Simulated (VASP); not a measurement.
# Cr2N (P-31m) in VASP: single point with LDA

Aim: the single point of Cr2N with LDA.

All numbers are computed with VASP 6.6.1; they aren't measurements. Logs are shortened: lines on timing, memory, paths and dates and some standing lists are left out, and cuts for length are marked.

### Step 1. The structure

Symmetry: P-31m, No. 162, trigonal system. The conventional cell has a = 4.686 Å, b = 4.686 Å, c = 4.318 Å, α = 90.00°, β = 90.00°, γ = 120.00°. Cr (site symmetry m) is surrounded by 3 N at 1.88 to 1.90 Å. N (site symmetry 32) is surrounded by 6 Cr at 1.90 Å. Around N (site symmetry -3m) lie 6 Cr at 1.88 Å.

### Step 2. Single point, LDA

Input file INCAR:

```
SYSTEM = Cr2N
PREC = Accurate
ENCUT = 520
EDIFF = 1E-7
ISMEAR = 0
SIGMA = 0.1
LREAL = .FALSE.
LASPH = .TRUE.
NELM = 60
ALGO = Normal
ISIF = 2
LWAVE = .FALSE.
LCHARG = .FALSE.
NBANDS = 54
```

Input file KPOINTS:

```
Automatic mesh
0
G
  9 9 8
  0 0 0
```

Input file POSCAR:

```
Cr2N
1.0
    4.6858948362      0.0000000000      0.0000000000
   -2.3429474181      4.0581039676      0.0000000000
    0.0000000000      0.0000000000      4.3181803467
Cr N
6 3
Direct
    0.3262457041      0.0000000000      0.2534448387
    0.0000000000      0.3262457041      0.2534448387
    0.6737542959      0.6737542959      0.2534448387
    0.0000000000      0.6737542959      0.7465551613
    0.6737542959      0.0000000000      0.7465551613
    0.3262457041      0.3262457041      0.7465551613
    0.3333333333      0.6666666667      0.5000000000
    0.6666666667      0.3333333333      0.5000000000
    0.0000000000      0.0000000000      0.0000000000
```

Potentials or basis: VASP PAW LDA potentials, release 64 (Cr_pv, N).

The run is started by

```bash
$ cat potpaw_LDA.64/Cr_pv/POTCAR potpaw_LDA.64/N/POTCAR > POTCAR
$ mpirun -np 1 vasp_std > vasp.out
```

OUTCAR:

```text
SYSTEM = Cr2N
   PREC = Accurate
   ENCUT = 520
   EDIFF = 1E-7
   ISMEAR = 0
   LREAL = .FALSE.
   LASPH = .TRUE.
   NELM = 60
   ISIF = 2

 ion  position               nearest neighbor table
   1  0.326  0.000  0.253-   9 1.88   7 1.90   8 1.90   6 2.62   4 2.62   2 2.65   3 2.65   6 2.67
                             4 2.67   5 2.68   5 2.73   2 2.73   3 2.73   3 2.73   2 2.73
   2  0.000  0.326  0.253-   9 1.88   8 1.90   7 1.90   5 2.62   6 2.62   3 2.65   1 2.65   5 2.67
                             6 2.67   4 2.68   4 2.73   1 2.73   3 2.73   3 2.73   1 2.73
   3  0.674  0.674  0.253-   9 1.88   8 1.90   7 1.90   5 2.62   4 2.62   2 2.65   1 2.65   5 2.67
                             4 2.67   6 2.68   6 2.73   1 2.73   2 2.73   2 2.73   1 2.73
   4  0.000  0.674  0.747-   9 1.88   7 1.90   8 1.90   1 2.62   3 2.62   6 2.65   5 2.65   1 2.67
                             3 2.67   2 2.68   2 2.73   5 2.73   6 2.73   6 2.73   5 2.73
   5  0.674  0.000  0.747-   9 1.88   8 1.90   7 1.90   3 2.62   2 2.62   4 2.65   6 2.65   2 2.67
                             3 2.67   1 2.68   1 2.73   4 2.73   6 2.73   6 2.73   4 2.73
   6  0.326  0.326  0.747-   9 1.88   7 1.90   8 1.90   1 2.62   2 2.62   4 2.65   5 2.65   1 2.67
                             2 2.67   3 2.68   3 2.73   5 2.73   4 2.73   4 2.73   5 2.73
   7  0.333  0.667  0.500-   1 1.90   4 1.90   2 1.90   5 1.90   6 1.90   3 1.90
   8  0.667  0.333  0.500-   5 1.90   2 1.90   4 1.90   1 1.90   3 1.90   6 1.90
   9  0.000  0.000  0.000-   2 1.88   3 1.88   4 1.88   6 1.88   5 1.88   1 1.88

  LATTYP: Found a hexagonal cell.
 ALAT       =     4.6858948362
 C/A-ratio  =     0.9215273705

  Lattice vectors:

 A1 = (   4.6858948362,   0.0000000000,   0.0000000000)
 A2 = (  -2.3429474181,   4.0581039676,   0.0000000000)
 A3 = (   0.0000000000,   0.0000000000,   4.3181803467)

Analysis of symmetry for initial positions (statically):
=====================================================================
 Subroutine PRICEL returns:
 Original cell was already a primitive cell.

 Routine SETGRP: Setting up the symmetry group for a
 hexagonal supercell.

 Subroutine GETGRP returns: Found 12 space group operations
 (whereof 12 operations were pure point group operations)
 out of a pool of 24 trial point group operations.

The static configuration has the point symmetry D_3d.

Analysis of symmetry for dynamics (positions and initial velocities):
=====================================================================
 Subroutine PRICEL returns:
 Original cell was already a primitive cell.

 Routine SETGRP: Setting up the symmetry group for a
 hexagonal supercell.

 Subroutine GETGRP returns: Found 12 space group operations
 (whereof 12 operations were pure point group operations)
 out of a pool of 24 trial point group operations.
[... 123 lines left out ...]
   POTIM  = 0.5000    time-step for ionic-motion
   TEBEG  =    0.0;   TEEND  =   0.0 temperature during run
   PSTRESS=    0.0 pullay stress
   NELECT =      87.0000    total number of electrons
   NUPDOWN=      -1.0000    fix difference up-down
   EMIN   =  10.00;   EMAX   =-10.00  energy-range for DOS
   EFERMI =   0.00;   METHOD = LEGACY
   ISMEAR =     0;   SIGMA  =   0.10  broadening in eV -4-tet -1-fermi 0-gaus
   EFERMI_NEDOS =   21; number of points for ismear=-14 and -15
   IALGO  =     38    algorithm
   IMIX   =      4    mixing-type and parameters
     AMIX     =   0.40;   BMIX     =  1.00
     AMIX_MAG =   1.60;   BMIX_MAG =  1.00
  volume/ion in A,a.u.               =       9.12        61.57
  Fermi-wavevector in a.u.,A,eV,Ry     =   1.668947  3.153852 37.897430  2.785382
  Thomas-Fermi vector in A             =   2.754705
   LORBIT       =      0    0 simple, 1 ext, 2 COOP (PROOUT), +10 PAW based schemes
   GGA     = CA    functional components
   LHFCALC =     F    Hartree Fock is set to
   AEXX    =    0.0000 exact exchange contribution
   IVDW    =     0    specifies the selected vdW correction
   LEPSILON=     F    determine dielectric tensor
   LRPA    =     F    only Hartree local field effects (RPA)
 non-spin polarized calculation
 Gauss-broadening in eV      SIGMA  =   0.10
  energy-cutoff  :      520.00
  volume of cell :       82.11
 maximum number of plane-waves:      2226
   NGX = 17   NGY = 17   NGZ = 17

 number of electron      87.0000016 magnetization

 Free energy of the ion-electron system (eV)
  ---------------------------------------------------
  ext. energy  EPLUGINS =         0.00000000
  ---------------------------------------------------
  free energy    TOTEN  =       -96.37011021 eV

  energy without entropy =      -96.32660234  energy(sigma->0) =      -96.34835628

 E-fermi :  11.5691     XC(G=0): -14.2017

 val. band max:       11.5689867001   @ k =  -0.2222   0.4444   0.3750
 cond. band min:      11.5703964054   @ k =   0.2222   0.1111   0.3750
 fundamental gap:      0.0014097053
 Fermi energy:        11.5690697861

 k-point     1 :       0.0000    0.0000    0.0000
  band No.  band energies     occupation
      1     -32.2091      2.00000
      2     -31.7957      2.00000
      3     -31.7957      2.00000
      4     -31.7862      2.00000
      5     -31.7721      2.00000
      6     -31.7721      2.00000
[... 1357 lines left out ...]
     53      13.2773      0.00000
     54      13.5598      0.00000

 [... further k-points ...]
[... 5 lines left out ...]
  --------------------------------------------------------------------------------------
  -------------------------------------------------------------------------------------
  Total        0.6635072      0.6635072      0.5126139     -0.0000000     -0.0000000      0.0000000
  in kB       12.9461229     12.9461229     10.0019454     -0.0000000     -0.0000000      0.0000000
  external PRESSURE =      11.9647304 kB  Pullay stress =       0.0000000 kB

 VOLUME and BASIS-vectors are now :
 -----------------------------------------------------------------------------
  energy-cutoff  :      520.00
  volume of cell :       82.11
      direct lattice vectors                 reciprocal lattice vectors
     4.685894836  0.000000000  0.000000000     0.213406411  0.123210249  0.000000000
    -2.342947418  4.058103968  0.000000000     0.000000000  0.246420498  0.000000000
     0.000000000  0.000000000  4.318180347     0.000000000  0.000000000  0.231579026

 POSITION                                       TOTAL-FORCE (eV/Angst)
 -----------------------------------------------------------------------------------
      1.52875      0.00000      1.09442         0.015877     -0.000000     -0.021440
     -0.76438      1.32394      1.09442        -0.007938      0.013750     -0.021440
      1.57857      2.73416      1.09442        -0.007938     -0.013750     -0.021440
     -1.57857      2.73416      3.22376         0.007938     -0.013750      0.021440
      3.15714      0.00000      3.22376        -0.015877      0.000000      0.021440
      0.76438      1.32394      3.22376         0.007938      0.013750      0.021440
     -0.00000      2.70540      2.15909         0.000000      0.000000     -0.000000
      2.34295      1.35270      2.15909         0.000000      0.000000      0.000000
      0.00000      0.00000      0.00000         0.000000      0.000000      0.000000
 -----------------------------------------------------------------------------------
    total drift:                               -0.000000      0.000000      0.000000

  FREE ENERGIE OF THE ION-ELECTRON SYSTEM (eV)
  ---------------------------------------------------
  free  energy   TOTEN  =       -96.3701102108 eV

  energy  without entropy=      -96.3266023403  energy(sigma->0) =      -96.34835628
```

Run time: 4.8 min. Hardware: 1 thread of Intel Xeon Platinum 8488C (Sapphire Rapids), shared host; peak memory 0.35 GiB.

What came out:

```yaml
Free_energy: -96.3701 eV
Pressure: 1.2 GPa
Largest_force: 0.027 eV/Å
Band_gap_on_the_k_mesh: none (metal or under the smearing width)
```

Forces on the atoms (eV/Å):
```
Cr   0.016  0.000 -0.021
Cr  -0.008  0.014 -0.021
Cr  -0.008 -0.014 -0.021
Cr   0.008 -0.014  0.021
Cr  -0.016  0.000  0.021
Cr   0.008  0.014  0.021
N    0.000  0.000  0.000
N    0.000  0.000  0.000
N    0.000  0.000  0.000
```

Stress tensor (GPa, compression positive):
```
1.29 0.00 0.00
0.00 1.29 0.00
0.00 0.00 1.00
```

Caveat: the run has no spin polarisation.
